Heating a molybdenum film in sulfur vapour should turn it into MoS₂, and Raman scattering can check that it has. "Heterojunction Hybrid Devices from Vapor Phase Grown MoS₂" (2014, arXiv:1407.0270) reports spectra, excited at 532 nm, of polycrystalline films 4–16 nm thick. Where should the in-plane E2g mode and the out-of-plane A1g mode appear?

Both are mainly vibrations within a layer, so a semilocal functional should serve. PBE+D3(BJ) adds the attraction between layers. r2SCAN, usually somewhat dearer, tests the description of the bonds but has no dispersion term here. Phonon runs with LDA, plain PBE and rev-vdW-DF2 did not finish in time.

VASP first relaxes the PBE+D3(BJ) cell and its atoms once more, then displaces the atoms (`IBRION = 6`). Modes 7 and 8 of the output are E2g; mode 3 is A1g.

The input:

```
=== INCAR.step1 ===
SYSTEM = MoS2
  PREC = Accurate
  ENCUT = 600
  EDIFF = 1E-8
  ISMEAR = 0
  SIGMA = 0.03
  LREAL = .False.
  LASPH = .True.
  NELM = 80
  ALGO = Fast
  ISIF = 3
  LWAVE = .False.
  LCHARG = .False.
  GGA = PE
  IVDW = 12
  KPAR = 2
  IBRION = 2
  NSW = 40
  EDIFFG = -0.002
=== INCAR.step2 ===
SYSTEM = MoS2
  PREC = Accurate
  ENCUT = 600
  EDIFF = 1E-8
  ISMEAR = 0
  SIGMA = 0.03
  LREAL = .False.
  LASPH = .True.
  NELM = 80
  ALGO = Fast
  ISIF = 2
  LWAVE = .False.
  LCHARG = .False.
  GGA = PE
  IVDW = 12
  KPAR = 2
  IBRION = 6
  NFREE = 2
  POTIM = 0.015
  NSW = 1
=== KPOINTS ===
regular mesh
0
Gamma
  12 12 3
  0 0 0
=== POSCAR at the start ===
MoS2
1.0
    3.1487811847      0.0000000000      0.0000000000
   -1.5743905923      2.7269244969      0.0000000000
    0.0000000000      0.0000000000     12.0885171618
  Mo              S
     2     4
Direct
     0.3333333332999970    0.6666666667000030    0.2500000000000000
     0.6666666667000030    0.3333333332999970    0.7500000000000000
     0.3333333332999970    0.6666666667000030    0.6205253139512692
     0.6666666667000030    0.3333333332999970    0.1205253139512692
     0.3333333332999970    0.6666666667000030    0.8794746860487308
     0.6666666667000030    0.3333333332999970    0.3794746860487308
=== PAW datasets ===
Mo_sv S (PBE set)
[the cell comes from an earlier relaxation]
```

Run as:

```
cp INCAR.step1 INCAR
mpirun -np 2 vasp_std > vasp.out
cp CONTCAR POSCAR
cp INCAR.step2 INCAR
mpirun -np 2 vasp_std > vasp.out
```

What it prints ([...] marks what is left out):

```
--- OSZICAR ---
[last line of the first step]
   8 F= -.46171816E+02 E0= -.46171816E+02  d E =-.966001E-06
--- OUTCAR ---
 The point group associated with its full space group is D_6h.
 Subroutine INISYM returns: Found 24 space group operations
 Found     38 irreducible k-points:
[...]
   1 f  =   14.065987 THz    88.379203 2PiTHz  469.190826 cm-1    58.172222 meV
   2 f  =   13.900302 THz    87.338172 2PiTHz  463.664157 cm-1    57.487003 meV
   3 f  =   12.301138 THz    77.290330 2PiTHz  410.321797 cm-1    50.873396 meV
   4 f  =   12.032476 THz    75.602275 2PiTHz  401.360188 cm-1    49.762299 meV
   5 f  =   11.401913 THz    71.640333 2PiTHz  380.326885 cm-1    47.154503 meV
   6 f  =   11.401913 THz    71.640333 2PiTHz  380.326885 cm-1    47.154503 meV
   7 f  =   11.393495 THz    71.587440 2PiTHz  380.046082 cm-1    47.119688 meV
   8 f  =   11.393495 THz    71.587440 2PiTHz  380.046082 cm-1    47.119688 meV
   9 f  =    8.527550 THz    53.580176 2PiTHz  284.448444 cm-1    35.267096 meV
  10 f  =    8.527550 THz    53.580176 2PiTHz  284.448444 cm-1    35.267096 meV
  11 f  =    8.432405 THz    52.982360 2PiTHz  281.274739 cm-1    34.873607 meV
  12 f  =    8.432405 THz    52.982360 2PiTHz  281.274739 cm-1    34.873607 meV
  13 f  =    1.877929 THz    11.799377 2PiTHz   62.640975 cm-1     7.766488 meV
  14 f  =    1.076704 THz     6.765131 2PiTHz   35.914979 cm-1     4.452888 meV
  15 f  =    1.076704 THz     6.765131 2PiTHz   35.914979 cm-1     4.452888 meV
  16 f/i=    0.000375 THz     0.002354 2PiTHz    0.012500 cm-1     0.001550 meV
  17 f/i=    0.000375 THz     0.002354 2PiTHz    0.012500 cm-1     0.001550 meV
  18 f/i=    0.000494 THz     0.003107 2PiTHz    0.016495 cm-1     0.002045 meV
```

Time: 46 min of wall time (84 min of CPU time) on 2 MPI ranks of Intel Xeon Platinum 8259CL at 2.50GHz (Skylake/Cascade Lake), shared host; peak memory 1.2 GiB.

With r2SCAN, E2g moves to modes 5 and 6, just above its infrared-active neighbour, so it must be identified by its eigenvector.

The input, as changes against the previous one (- removed, + added):

```diff
-INCAR.step1: ALGO = Fast
+INCAR.step1: ALGO = Normal
-INCAR.step1: GGA = PE
-INCAR.step1: IVDW = 12
+INCAR.step1: LMIXTAU = T
+INCAR.step1: METAGGA = R2SCAN
-INCAR.step2: ALGO = Fast
+INCAR.step2: ALGO = Normal
-INCAR.step2: GGA = PE
-INCAR.step2: IVDW = 12
+INCAR.step2: LMIXTAU = T
+INCAR.step2: METAGGA = R2SCAN
-POSCAR: 3.14878 0.00000 0.00000
-POSCAR: -1.57439 2.72692 0.00000
-POSCAR: 0.00000 0.00000 12.08852
+POSCAR: 3.18532 0.00000 0.00000
+POSCAR: -1.59266 2.75857 0.00000
+POSCAR: 0.00000 0.00000 12.96427
-POSCAR: 0.33333 0.66667 0.62053
-POSCAR: 0.66667 0.33333 0.12053
-POSCAR: 0.33333 0.66667 0.87947
-POSCAR: 0.66667 0.33333 0.37947
+POSCAR: 0.33333 0.66667 0.63025
+POSCAR: 0.66667 0.33333 0.13025
+POSCAR: 0.33333 0.66667 0.86975
+POSCAR: 0.66667 0.33333 0.36975
```

Launched with:

```
cp INCAR.step1 INCAR
mpirun -np 2 vasp_std > vasp.out
cp CONTCAR POSCAR
cp INCAR.step2 INCAR
mpirun -np 2 vasp_std > vasp.out
```

Output ([...] marks what is left out):

```
--- OSZICAR ---
[last line of the first step]
   1 F= -.90083331E+02 E0= -.90083331E+02  d E =-.900833E+02
--- OUTCAR ---
 The point group associated with its full space group is D_6h.
 Subroutine INISYM returns: Found 24 space group operations
 Found     38 irreducible k-points:
[...]
   1 f  =   14.086029 THz    88.505133 2PiTHz  469.859367 cm-1    58.255111 meV
   2 f  =   14.032873 THz    88.171140 2PiTHz  468.086251 cm-1    58.035272 meV
   3 f  =   12.309793 THz    77.344713 2PiTHz  410.610509 cm-1    50.909192 meV
   4 f  =   12.245749 THz    76.942312 2PiTHz  408.474229 cm-1    50.644327 meV
   5 f  =   11.445411 THz    71.913638 2PiTHz  381.777817 cm-1    47.334395 meV
   6 f  =   11.445411 THz    71.913638 2PiTHz  381.777817 cm-1    47.334395 meV
   7 f  =   11.443230 THz    71.899937 2PiTHz  381.705079 cm-1    47.325377 meV
   8 f  =   11.443230 THz    71.899937 2PiTHz  381.705079 cm-1    47.325377 meV
   9 f  =    8.512706 THz    53.486912 2PiTHz  283.953321 cm-1    35.205709 meV
  10 f  =    8.512706 THz    53.486912 2PiTHz  283.953321 cm-1    35.205709 meV
  11 f  =    8.478921 THz    53.274634 2PiTHz  282.826374 cm-1    35.065985 meV
  12 f  =    8.478921 THz    53.274634 2PiTHz  282.826374 cm-1    35.065985 meV
  13 f  =    1.043807 THz     6.558431 2PiTHz   34.817644 cm-1     4.316836 meV
  14 f  =    0.645902 THz     4.058320 2PiTHz   21.544962 cm-1     2.671234 meV
  15 f  =    0.645902 THz     4.058320 2PiTHz   21.544962 cm-1     2.671234 meV
  16 f/i=    0.000053 THz     0.000331 2PiTHz    0.001757 cm-1     0.000218 meV
  17 f/i=    0.000053 THz     0.000331 2PiTHz    0.001757 cm-1     0.000218 meV
  18 f/i=    0.000332 THz     0.002084 2PiTHz    0.011063 cm-1     0.001372 meV
```

It took 1.5 h of wall time (3.1 h of CPU time) on 2 MPI ranks of Intel Xeon 6975P-C (Granite Rapids), shared host; peak memory 1.3 GiB.

The two levels give nearly the same frequencies:

```
quantity                                unit  PBE+D3(BJ)        r2SCAN
E2g in-plane Raman mode (upper)         cm⁻¹  380.0             381.8
A1g out-of-plane Raman mode             cm⁻¹  410.3             410.6
CPU time of the runs behind the values  min   84 (Xeon 8259CL)  180 (Xeon 6975P)
```

This agreement flatters the A1g mode. Its silent partner B2u, in which neighbouring layers move in the opposite phase, lies about 9 cm⁻¹ lower with PBE+D3(BJ) but only about 2 cm⁻¹ lower with r2SCAN, whose layers are too far apart (c = 12.96 Å, against 12.32 Å in the deposited cell). In r2SCAN, weaker coupling and stiffer layers offset each other. PBE+D3(BJ) errs the other way, with c = 12.09 Å, so its coupling may be somewhat too strong and its A1g a little too high.

For E2g the in-plane lattice matters more. Against the deposited 3.169 Å, PBE+D3(BJ) is 0.6 % short and r2SCAN 0.5 % long. I recall an in-plane Grüneisen parameter near 1, perhaps somewhat less, so the relative shift is up to twice the change in length. That puts the first at most about 5 cm⁻¹ too high and the second at most about 4 cm⁻¹ too low, so their mean is a fair start.

The nuclei are static and the forces harmonic. I take off about 1 %, or 4 cm⁻¹, for anharmonicity at an assumed room temperature. The missing r2SCAN linear response, which would give the LO modes, does not affect these non-polar vibrations.

My estimates are **377 ± 8 cm⁻¹ for E2g** and **406 ± 8 cm⁻¹ for A1g**. The margins allow about 2 % for the functional, the anharmonic shift, and strain or disorder in the films.

The paper labels the two peaks with one approximate pair of positions for all its films:

```
quantity, as the paper describes it  measured  unit  conditions  method                                 source
Raman mode: E1_2g in-plane mode      ≈383      cm⁻¹  –           Raman spectroscopy, 532 nm excitation  this paper
Raman mode: A1g out-of-plane mode    ≈408      cm⁻¹  –           Raman spectroscopy, 532 nm excitation  this paper
```

Both fall inside my margins, with E2g 6 cm⁻¹ above the estimate and A1g 2 cm⁻¹ above. The uncorrected frequencies come closer for E2g and about as close for A1g:

```
computed − measured              unit  PBE+D3(BJ)  r2SCAN
E2g in-plane Raman mode (upper)  cm⁻¹  −3.0        −1.2
A1g out-of-plane Raman mode      cm⁻¹  +2.3        +2.6
```

With peaks known only approximately, these differences do not rank the two levels. The signs say more. Lowering both modes for anharmonicity would help A1g but worsen E2g as computed. PBE+D3(BJ) also owes part of its E2g result to a short in-plane lattice: at the deposited length, my rough correction would leave it up to about 8 cm⁻¹ low. The same correction would leave r2SCAN up to about 3 cm⁻¹ high, where anharmonicity would help. The deposited cell is itself good only to some tenths of a per cent, so both of these figures are uncertain by a few cm⁻¹.

The spacing between the peaks is the clearer miss: 25 cm⁻¹ measured, against 30.3 with PBE+D3(BJ) and 28.8 with r2SCAN. My estimates, 29 cm⁻¹ apart, inherited it.

Few-layer crystals would bring the peaks together. The authors consider them the probable reason for the raised E2g peak of the 4.17 nm film, but find the thicker films bulk-like, so this cannot readily explain the whole set. Compression is no better a general answer. About a fifth of the diffraction results gave an in-plane spacing some 4 % short, an assignment the authors call preliminary; it comes from a film on a microscope grid, and they warn that strain may differ on other substrates. From their own LDA bands they still tentatively trace the blue-shifted photoresponse of their device to such a compression. By the same rough rule, a 4 % compression would raise E2g by some tens of cm⁻¹, at most about 30, in those regions, far more than the discrepancy here. Dopants, which the authors cannot exclude, might lower A1g, but that is conjecture.

Since the thicker films look bulk-like, much of the miss in the spacing probably lies in the calculations. The paper states no calibration of its peak positions, so calibrated values for each film would test this. Phonons at the deposited cell with both functionals would separate errors in the forces from errors in the lattice.
